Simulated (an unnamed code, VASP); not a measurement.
**AgO: VASP beside the unnamed code**

One calculation is typed for both programs; each brings its own data sets. How far apart do they land? The cell is taken from a series of runs on this material, whose earlier steps may have relaxed, scaled, displaced or heated it; both programs get it as it stands.

Main program and level: unnamed code; plane waves, with VASP 6.6.1 beside it; PBE.

## (1) The starting structure

Symmetry: F-43m, No. 216, cubic system. Conventional cell: a = 5.047 Å, b = 5.047 Å, c = 5.047 Å, α = 90.00°, β = 90.00°, γ = 90.00°. Nearest to Ag lie 4 O at 2.19 Å. Nearest to O lie 4 Ag at 2.19 Å. Farther neighbours and most contacts between anions are not listed.

Structure file:

```cif
data_structure
_symmetry_space_group_name_H-M 'F-43m'
_symmetry_Int_Tables_number 216
_cell_length_a 5.0470
_cell_length_b 5.0470
_cell_length_c 5.0470
_cell_angle_alpha 90.000
_cell_angle_beta 90.000
_cell_angle_gamma 90.000
_cell_volume 128.56
loop_
_atom_site_label
_atom_site_type_symbol
_atom_site_symmetry_multiplicity
_atom_site_Wyckoff_symbol
_atom_site_fract_x
_atom_site_fract_y
_atom_site_fract_z
_atom_site_occupancy
Ag1 Ag 4 a 0.00000 0.00000 0.00000 1
O1 O 4 d 0.25000 0.25000 0.75000 1
```

## (2) VASP: zone-centre phonons, PBE

Second derivatives magnify differences that forces hide, and they need a tight electronic threshold.

Lines of VASP's logs that name or quote its potential files are left out.

INCAR

```
SYSTEM = AgO
PREC = Accurate
ENCUT = 600
EDIFF = 1E-08
NELM = 120
ISMEAR = 1
SIGMA = 0.15
LREAL = .FALSE.
ALGO = Normal
GGA = PE
NBANDS = 14
LASPH = .TRUE.
LORBIT = 11
LWAVE = .FALSE.
LCHARG = .FALSE.
ISIF = 2
IBRION = 8
GGA_COMPAT = .FALSE.
KPAR = 2
```

POSCAR

```
AgO
1.0
    0.0000000000      2.5234791959      2.5234791959
    2.5234791959      0.0000000000      2.5234791959
    2.5234791959      2.5234791959      0.0000000000
Ag O
1 1
Direct
    0.0000000000      0.0000000000      0.0000000000
    0.2500000000      0.2500000000      0.2500000000
```

KPOINTS

```
Automatic mesh
0
Gamma
16 16 16
0 0 0
```

The projector-augmented-wave data sets are Ag and O (PBE family, release 64).

Command:

```bash
$ mpirun -np 2 vasp_std
```

Numbers of over 12 decimals in the logs are rounded to 6 here.

Output:

```text
[banner, memory and clock lines left out]
running    2 mpi-ranks, on    1 nodes
 distrk:  each k-point on    1 cores,    2 groups
 distr:  one band on    1 cores,    1 groups

 POSCAR found type information on POSCAR AgO
 POSCAR found :  2 types and       2 ions
 LDA part: xc-table for (Slater+PW92), standard interpolation
 POSCAR, INCAR and KPOINTS ok, starting setup
 FFT: planning ... GRIDC
 FFT: planning ... GRID_SOFT
 FFT: planning ... GRID
 WAVECAR not read
 entering main loop
       N       E                     dE             d eps       ncg     rms          rms(c)
DAV:   1     0.102119158394E+03    0.10212E+03   -0.92248E+03  4068   0.124E+03
DAV:   2    -0.570403613735E+01   -0.10782E+03   -0.99243E+02  4672   0.274E+02
DAV:   3    -0.937586600337E+01   -0.36718E+01   -0.36425E+01  4534   0.532E+01
DAV:   4    -0.939277255251E+01   -0.16907E-01   -0.16906E-01  4318   0.394E+00
DAV:   5    -0.939290365915E+01   -0.13111E-03   -0.13111E-03  4702   0.349E-01    0.119E+01
DAV:   6    -0.790557398382E+01    0.14873E+01   -0.11557E+01  4060   0.430E+01    0.112E+01
DAV:   7    -0.729761647239E+01    0.60796E+00   -0.19220E+00  4060   0.193E+01    0.540E+00
DAV:   8    -0.730153545920E+01   -0.39190E-02   -0.36906E-01  4096   0.550E+00    0.877E-01
DAV:   9    -0.729290696412E+01    0.86285E-02   -0.13494E-02  4120   0.133E+00    0.320E-01
DAV:  10    -0.729229085417E+01    0.61611E-03   -0.46953E-03  4108   0.634E-01    0.116E-01
DAV:  11    -0.729236572174E+01   -0.74868E-04   -0.58933E-04  4216   0.320E-01    0.940E-02
DAV:  12    -0.729231239531E+01    0.53326E-04   -0.22311E-04  4156   0.222E-01    0.114E-02
DAV:  13    -0.729231235995E+01    0.35359E-07   -0.73868E-06  4228   0.309E-02    0.288E-03
DAV:  14    -0.729231252735E+01   -0.16740E-06   -0.41448E-07  4288   0.614E-03    0.144E-03
DAV:  15    -0.729231249370E+01    0.33654E-07   -0.56812E-08  4366   0.244E-03    0.459E-04
DAV:  16    -0.729231249335E+01    0.34743E-09   -0.10820E-08  2600   0.130E-03
   1 F= -.72923125E+01 E0= -.72919454E+01  d E =-.110124E-02
 Linear response reoptimize wavefunctions to high precision
DAV:   1    -0.729231249889E+01   -0.55413E-08   -0.16058E-09  2600   0.384E-04
DAV:   2    -0.729231249890E+01   -0.59117E-11   -0.50001E-11  2096   0.728E-05
 Linear response DOF=           2
 Linear response progress:
  Degree of freedom:   1/  2
       N       E                     dE             d eps       ncg     rms          rms(c)
RMM:   1    -0.303462892337E+00   -0.30346E+00   -0.24581E-01 26096   0.402E+00
RMM:   2    -0.295887536733E+00    0.75754E-02   -0.49274E-03 26473   0.575E-01    0.167E-01
RMM:   3    -0.295622898979E+00    0.26464E-03   -0.13635E-04 29354   0.908E-02    0.103E-01
RMM:   4    -0.295521894943E+00    0.10100E-03   -0.12419E-04 29150   0.791E-02    0.352E-02
RMM:   5    -0.295460837483E+00    0.61057E-04   -0.16292E-06 29913   0.115E-02    0.604E-03
RMM:   6    -0.295448350127E+00    0.12487E-04   -0.63936E-08 30276   0.182E-03    0.115E-03
RMM:   7    -0.295443293758E+00    0.50564E-05   -0.69119E-09 29704   0.101E-03    0.204E-04
RMM:   8    -0.295442528390E+00    0.76537E-06   -0.80870E-09 30715   0.245E-04    0.788E-05
RMM:   9    -0.295442118755E+00    0.40964E-06    0.37098E-09 29720   0.795E-05    0.417E-05
RMM:  10    -0.295441907463E+00    0.21129E-06   -0.67871E-10 30062   0.428E-05    0.104E-05
RMM:  11    -0.295441950223E+00   -0.42760E-07   -0.18324E-09 29225   0.141E-05    0.220E-06
RMM:  12    -0.295441944797E+00    0.54259E-08   -0.33037E-09 25766   0.342E-06    0.875E-07
 first order change of Fermi-energy  -0.78184E-05
 force on displaced ion       1 direction 1 :  -1.426   0.000   0.000
 Linear response progress:
  Degree of freedom:   2/  2
       N       E                     dE             d eps       ncg     rms          rms(c)
RMM:   1    -0.363877814602E+00   -0.36388E+00    0.40078E-01 36612   0.426E+00
RMM:   2    -0.360637042888E+00    0.32408E-02   -0.29650E-03 26494   0.478E-01    0.186E-01
RMM:   3    -0.361545675880E+00   -0.90863E-03   -0.11628E-04 25130   0.867E-02    0.109E-01
RMM:   4    -0.362702353304E+00   -0.11567E-02   -0.88418E-05 24466   0.803E-02    0.274E-02
RMM:   5    -0.362755218602E+00   -0.52865E-04   -0.38756E-06 27352   0.181E-02    0.274E-03
RMM:   6    -0.362724875786E+00    0.30343E-04   -0.13231E-07 28141   0.349E-03    0.115E-03
RMM:   7    -0.362727855421E+00   -0.29796E-05   -0.29256E-08 27119   0.146E-03    0.248E-04
RMM:   8    -0.362726840415E+00    0.10150E-05    0.58920E-11 28177   0.259E-04    0.923E-05
RMM:   9    -0.362726485298E+00    0.35512E-06    0.21757E-09 27541   0.115E-04    0.264E-05
RMM:  10    -0.362726408991E+00    0.76307E-07   -0.49710E-10 27861   0.498E-05    0.132E-05
RMM:  11    -0.362726468900E+00   -0.59909E-07   -0.57394E-10 27900   0.148E-05    0.186E-06
RMM:  12    -0.362726468935E+00   -0.35441E-10   -0.80106E-10 23586   0.347E-06    0.678E-07
 first order change of Fermi-energy   0.12974E-03
 force on displaced ion       2 direction 1 :  -1.425  -0.000  -0.000
 Linear response finished
```

OUTCAR, selected parts (step 2):

```text
ion  position               nearest neighbor table
   1  0.000  0.000  0.000-   2 2.19   2 2.19   2 2.19   2 2.19
   2  0.250  0.250  0.250-   1 2.19   1 2.19   1 2.19   1 2.19

  LATTYP: Found a face centered cubic cell.
 ALAT       =     5.0469583918

 Subroutine GETGRP returns: Found 24 space group operations
 (whereof 24 operations were pure point group operations)

The static configuration has the point symmetry T_d .

 Found    145 irreducible k-points:

   k-points           NKPTS =    145   k-points in BZ     NKDIM =    145   number of bands    NBANDS=     14

   dimension x,y,z NGX =    30 NGY =   30 NGZ =   30
   dimension x,y,z NGXF=    60 NGYF=   60 NGZF=   60

   ENCUT  =  600.0 eV  44.10 Ry    6.64 a.u.   7.13  7.13  7.13*2*pi/ulx,y,z

   NELECT =      17.0000    total number of electrons

 k-points in reciprocal lattice and weights: Automatic mesh
   0.00000000  0.00000000  0.00000000       0.000
   0.06250000  0.00000000  0.00000000       0.002
   0.12500000  0.00000000  0.00000000       0.002
   0.18750000  0.00000000  0.00000000       0.002
   0.25000000  0.00000000  0.00000000       0.002
   0.31250000  0.00000000  0.00000000       0.002
   0.37500000  0.00000000  0.00000000       0.002
   0.43750000  0.00000000  0.00000000       0.002
   0.50000000  0.00000000  0.00000000       0.001
[...]
-0.31250000  0.50000000  0.18750000       0.003
  -0.25000000  0.50000000  0.25000000       0.001

 average (electrostatic) potential at core
       1 -74.7140       2 -71.8141

  Total       -0.0471833     -0.0471833     -0.0471833      0.0000000      0.0000000      0.0000000
  in kB       -2.3521755     -2.3521755     -2.3521755      0.0000000      0.0000000      0.0000000
  external PRESSURE =      -2.3521755 kB  Pullay stress =       0.0000000 kB

  energy-cutoff  :      600.00
  volume of cell :       32.14
      direct lattice vectors                 reciprocal lattice vectors
     0.000000000  2.523479196  2.523479196    -0.198139141  0.198139141  0.198139141
     2.523479196  0.000000000  2.523479196     0.198139141 -0.198139141  0.198139141
     2.523479196  2.523479196  0.000000000     0.198139141  0.198139141 -0.198139141

 POSITION                                       TOTAL-FORCE (eV/Angst)
 -----------------------------------------------------------------------------------
      0.00000      0.00000      0.00000         0.000000      0.000000      0.000000
      1.26174      1.26174      1.26174        -0.000000     -0.000000     -0.000000
 -----------------------------------------------------------------------------------
    total drift:                               -0.000000     -0.000000     -0.000000

 Eigenvectors and eigenvalues of the dynamical matrix
 ----------------------------------------------------

   1 f  =    4.999970 THz    31.415737 2PiTHz  166.781040 cm-1    20.678204 meV
             X         Y         Z           dx          dy          dz
      0.000000  0.000000  0.000000     0.000000    0.350852   -0.078470
      1.261740  1.261740  1.261740     0.000000   -0.910639    0.203669

   2 f  =    4.999970 THz    31.415737 2PiTHz  166.781040 cm-1    20.678204 meV
             X         Y         Z           dx          dy          dz
      0.000000  0.000000  0.000000    -0.359520   -0.000000   -0.000000
      1.261740  1.261740  1.261740     0.933137   -0.000000   -0.000000

   3 f  =    4.999970 THz    31.415737 2PiTHz  166.781040 cm-1    20.678204 meV
             X         Y         Z           dx          dy          dz
      0.000000  0.000000  0.000000     0.000000   -0.078470   -0.350852
      1.261740  1.261740  1.261740     0.000000    0.203669    0.910639

   4 f/i=    0.000635 THz     0.003988 2PiTHz    0.021171 cm-1     0.002625 meV
             X         Y         Z           dx          dy          dz
      0.000000  0.000000  0.000000     0.000000   -0.119618    0.925439
      1.261740  1.261740  1.261740     0.000000   -0.046086    0.356554

   5 f/i=    0.000635 THz     0.003988 2PiTHz    0.021171 cm-1     0.002625 meV
             X         Y         Z           dx          dy          dz
      0.000000  0.000000  0.000000     0.767132   -0.526892   -0.068103
      1.261740  1.261740  1.261740     0.295562   -0.203002   -0.026239

   6 f/i=    0.000635 THz     0.003988 2PiTHz    0.021171 cm-1     0.002625 meV
             X         Y         Z           dx          dy          dz
      0.000000  0.000000  0.000000     0.531276    0.760803    0.098338
      1.261740  1.261740  1.261740     0.204691    0.293123    0.037888

 ELASTIC MODULI CONTR FROM IONIC RELAXATION (kBar)
 Direction    XX          YY          ZZ          XY          YZ          ZX
 --------------------------------------------------------------------------------
 XX          -0.0000      0.0000     -0.0000      0.0000      0.0000      0.0000
 YY           0.0000     -0.0000      0.0000      0.0000      0.0000     -0.0000
 ZZ          -0.0000      0.0000     -0.0000      0.0000      0.0000      0.0000
 XY           0.0000      0.0000      0.0000   -319.7163      0.0000      0.0000
 YZ           0.0000      0.0000      0.0000      0.0000   -319.7163      0.0000
 ZX           0.0000     -0.0000      0.0000      0.0000      0.0000   -319.7163
 --------------------------------------------------------------------------------
```

## (3) the unnamed code: zone-centre phonons, PBE

The unnamed code runs on its NC files.

The same cell, functional, mesh and smearing now go to the unnamed code, which takes its cutoff from its data sets.

input.yaml

```yaml
crystal:
  lattice:
    - [0.0, 2.5234791959, 2.5234791959]
    - [2.5234791959, 0.0, 2.5234791959]
    - [2.5234791959, 2.5234791959, 0.0]
  atoms:
    - { symbol: Ag, position: [0.0, 0.0, 0.0] }
    - { symbol: O, position: [0.25, 0.25, 0.25] }
kpoints:
  mp_grid: { grid: [16, 16, 16] }
hamiltonian:
  xc: pbe
  pseudopotentials: { kind: nc }
scf:
  occupations: { method: methfessel_paxton, width: 0.15 }
output:
  eigenvalues: true
phonons:
  method: dfpt
```

Command:

```bash
$ dft run input.yaml --threads 4 --pin off --max-ram 7168MiB --backend cpu --events-out ev --progress --plain --runs-dir out
```

Output:

```text
zone centre: on kpoints.mp_grid the ground state, and the responses unless they are solved on pairs of k-points, stand on 349 of the mesh's 4096 k-points, reduced under 8 symmetry operations, with k and −k counted as one. Each operation leaves every solved displacement unchanged or reverses it
Engine: dft, aarch64-unknown-linux-gnu
Pseudopotentials: kind: nc
Pseudopotential: Ag, nc, valence charge 19, recommended cutoff 960 eV (normal), Ag.nc.paw
Pseudopotential: O, nc, valence charge 6, recommended cutoff 1240 eV (normal), O.nc.paw
Functional definition: PBE
  parameter kappa = 0.804
  parameter beta = 0.066725
  exchange = pbe_x(kappa = kappa, mu = beta*pi^2/3)
  correlation = pbe_c(beta = beta)
Crystal: 2 atoms, lattice volume = 32.139 Å³
Basis set: ecut = 1240 eV, 3143 PW (Γ), exchange–correlation on 90×90×90 points (8 copies of the dense FFT grid, shifted against one another)
Bands: 17, of which v1, the nominal top of the filled ones, is band 13 counted from 1 (12 counted from 0)
Symmetry: 24 space group operations
k-points: 349 of 4096 (irreducible under 8 space group operations, time reversal used)
Non-local potential: Ag, projectors of the file, l = 0: 2, l = 1: 2, l = 2: 2, l = 3: 1
Non-local potential: O, projectors of the file, l = 0: 2, l = 1: 2, l = 2: 1
Initial density: superposition of atomic densities (chi_scale 0.1, normalization cell, long waves kept (reshape's long-wave potential 0.00 eV rms))
Initial wavefunctions: pseudopotential atomic-orbital guess
Functional: x = pbe(κ = 0.804, μ = 0.219515), c = pbe(β = 0.066725)
SCF iter   1: F=—  HF=-4676.556883 eV  |F-HF|=—  |Δ(HF+E_count)|=         —  Δρ=7.20e-2  dr2=1.16e0  ethr=3.10e-3  ⟨swp⟩=5.9  Hψ=29334  notcnv=0
preconditioner: auto → LDOS  [metal: Δε(μ)=0.009 eV  Ē_g=13.184 eV  σ=0.150 eV  W_gap=0.05  n_scr=14 (ndim 8)  ℏωp=27.0 eV  f_vac=0.060  D(μ)=2.57/eV (n_scr^D=26)  β→1.0]
SCF iter   2: F=—  HF=-4676.407642 eV  |F-HF|=—  |Δ(HF+E_count)|=   1.49e-1  S|Δr|=    0.00e0  Δρ=3.65e-2  dr2=4.23e-1  ethr=3.10e-3  ⟨swp⟩=2.0  Hψ=10173  notcnv=0
SCF iter   3: F=—  HF=-4676.344583 eV  |F-HF|=—  |Δ(HF+E_count)|=   6.31e-2  S|Δr|=    0.00e0  Δρ=1.32e-2  dr2=7.01e-2  ethr=1.69e-3  ⟨swp⟩=2.0  Hψ=7381  notcnv=0
SCF iter   4: F=—  HF=-4676.332370 eV  |F-HF|=—  |Δ(HF+E_count)|=   1.22e-2  S|Δr|=    0.00e0  Δρ=8.55e-4  dr2=1.45e-4  ethr=2.80e-4  ⟨swp⟩=1.3  Hψ=8766  notcnv=0
SCF iter   5: F=—  HF=-4676.332683 eV  |F-HF|=—  |Δ(HF+E_count)|=   3.13e-4  S|Δr|=    0.00e0  Δρ=3.72e-4  dr2=2.78e-5  ethr=5.82e-7  ⟨swp⟩=2.2  Hψ=9300  notcnv=0
SCF iter   6: F=—  HF=-4676.332676 eV  |F-HF|=—  |Δ(HF+E_count)|=   7.62e-6  S|Δr|=    0.00e0  Δρ=9.12e-5  dr2=1.55e-6  ethr=1.11e-7  ⟨swp⟩=2.0  Hψ=9985  notcnv=0
SCF iter   7: F=—  HF=-4676.332795 eV  |F-HF|=—  |Δ(HF+E_count)|=   1.20e-4  S|Δr|=    0.00e0  Δρ=1.59e-5  dr2=5.15e-8  ethr=6.21e-9  ⟨swp⟩=2.3  Hψ=10115  notcnv=0
SCF iter   8: F=—  HF=-4676.332795 eV  |F-HF|=—  |Δ(HF+E_count)|=   8.38e-9  S|Δr|=    0.00e0  Δρ=6.39e-7  dr2=1.05e-10  ethr=2.06e-10  ⟨swp⟩=3.0  Hψ=10331  notcnv=0
SCF iter   9: F=-4676.332795 eV  HF=-4676.332795 eV  |F-HF|=9.09e-13  |Δ(HF+E_count)|=  1.18e-11  S|Δr|=    0.00e0  Δρ=9.42e-8  dr2=1.43e-12  ethr=1.00e-12  ⟨swp⟩=6.0  Hψ=28134  notcnv=0
SCF 1 converged in 9 iterations: F = -4676.332795 eV  dr2 = 1.43e-12
DFPT response loops at Γ: preconditioner auto → Kerker (q_TF=auto, 2.616 Å⁻¹) (partly filled bands, converged f_vac=0.116); β = 1.00, the filter's whole step (`scf.mixing.beta` (0.50) is not read by the response loops under this deck's `scf.mixing.preconditioner`; to damp them name `kerker` or `kerker_dos`, under which they read `scf.mixing.beta`, and type it under 1.00, their step now; both keys bind the ground state too); Broyden in place of MSR1
SCF converged after 9 iterations
Stability not checked: this state was not tested for a lower state beside it, because cold or Methfessel-Paxton smearing, or corrected tetrahedra, fill the levels in a way that the test cannot read (fill_not_monotonic; see scf.lower_state_search)
Free energy (F): -4676.332795 eV
Harris-Foulkes:  -4676.332795 eV  (|F-HF|=9.09e-13)
Internal energy: -4676.331701 eV  (E = F + TS)
E sigma→0 (E₀):  -4676.332521 eV
Entropy (-TS):   -0.001095 eV (-0.547 meV/atom)
Fermi energy:    8.756268 eV
--- Per-component energies (eV) ---
  E_band       = -365.352071
  E_kinetic    = 1725.194606
  E_local      = -4041.240616  (includes V_loc(G=0)·N_el)
  E_nonlocal   = -97.578776
  E_hartree    = 1350.728329
  E_xc         = -755.977016
  E_vxc        = -653.183873  (∫ρ·V_xc dr)
  E_ewald      = -2857.458228
  E_smearing   = -0.001095  (= −TS)
  E_closure    = 0.000000  (closes the sum)
  Σ components = -4676.332795   (vs F -4676.332795, Δ=0.00e0)
--- Band table (eV; the first three rows and the last of 349) ---
  k-point 0: bands = [... 9 lower, 5.9373, 9.2446, 9.5077, 9.5077, 9.5077, 22.2685, 22.2685, 22.2685]
  k-point 1: bands = [... 9 lower, 5.9331, 9.0735, 9.4861, 9.4861, 9.7201, 21.8360, 22.2946, 22.2946]
  k-point 2: bands = [... 9 lower, 5.9242, 8.7700, 9.4220, 9.4220, 10.1387, 20.8484, 22.3552, 22.3552]
  k-point 348: bands = [... 9 lower, 6.5719, 6.5816, 6.6824, 8.1709, 16.2639, 17.0316, 18.7086, 19.0902]
--- Phonons (Γ-DFPT): 2 representative perturbations + reference, on 349 of 4096 k-points (Σ response iterations 6) ---
  k mesh reduced under 8 symmetry operations, with k and −k counted as one. Each operation leaves every solved displacement unchanged or reverses it
  ASR residual: 2.262e-4 → 0.000e0 eV/Å²; symmetrization residual: 6.766e-6 eV/Å²
  ASR residual per site (eV/Å²): 2.26e-4 7.98e-5
  Γ frequencies (cm⁻¹): 0.00 0.00 0.00 166.77 166.77 166.77
  non-analytic LO–TO correction: not included (Born effective charges unavailable; polar crystals: no LO–TO splitting at Γ)
```

Elapsed: 56 s, on 4 threads of Arm Neoverse V2, shared host.

The column dr2 measures how far the density is from self-consistency, as an energy; F and HF (Harris–Foulkes) agree once it is small.

## (4) Comparison

Known differences besides the potentials themselves: the data sets hold 25 valence electrons in the unnamed code (on its NC files) and 17 in VASP; the cutoff is 1240 eV in the unnamed code and 600 eV in VASP. Total energies have different zeros and are not compared.

Compared:

```csv
quantity,unnamed code,VASP,difference
optical mode 1 to 3 (cm⁻¹),166.8,166.8,-0.01 %
```

Modes are paired by rising frequency, not by their patterns, so a pair may set unlike modes beside each other; they are those without the splitting of longitudinal modes.

## (5) Summary of results

```json
{
  "r.m.s. difference of the optical zone-centre modes, each program's sorted by frequency (zone-centre phonons, PBE)": "0.011 cm⁻¹"
}
```

**Reading.** The r.m.s. difference of the optical zone-centre modes, each program's sorted by frequency is 0.011 cm⁻¹ (zone-centre phonons, PBE). The data sets hold unlike numbers of valence electrons (25 in the unnamed code and 17 in VASP), so part of the differences may come from the potentials. Such differences can come from data sets, numerical settings and the points named under the comparisons, not from the functional's error against experiment.

[Lines on the potential files, build, host, timing and source positions are cut from VASP's logs without a mark.]

[Logs are printed without paths, hosts, clocks, repeated set-up lines and the standing remarks that a program may print on its own settings, such as how far it seeks lower states.]

[Hosts, paths, dates, database ids (printed as entryN), source tags and the programs' standing remarks are cut or masked in the printed files.]

[VASP runs that did not converge can be left out without a line of their own.]
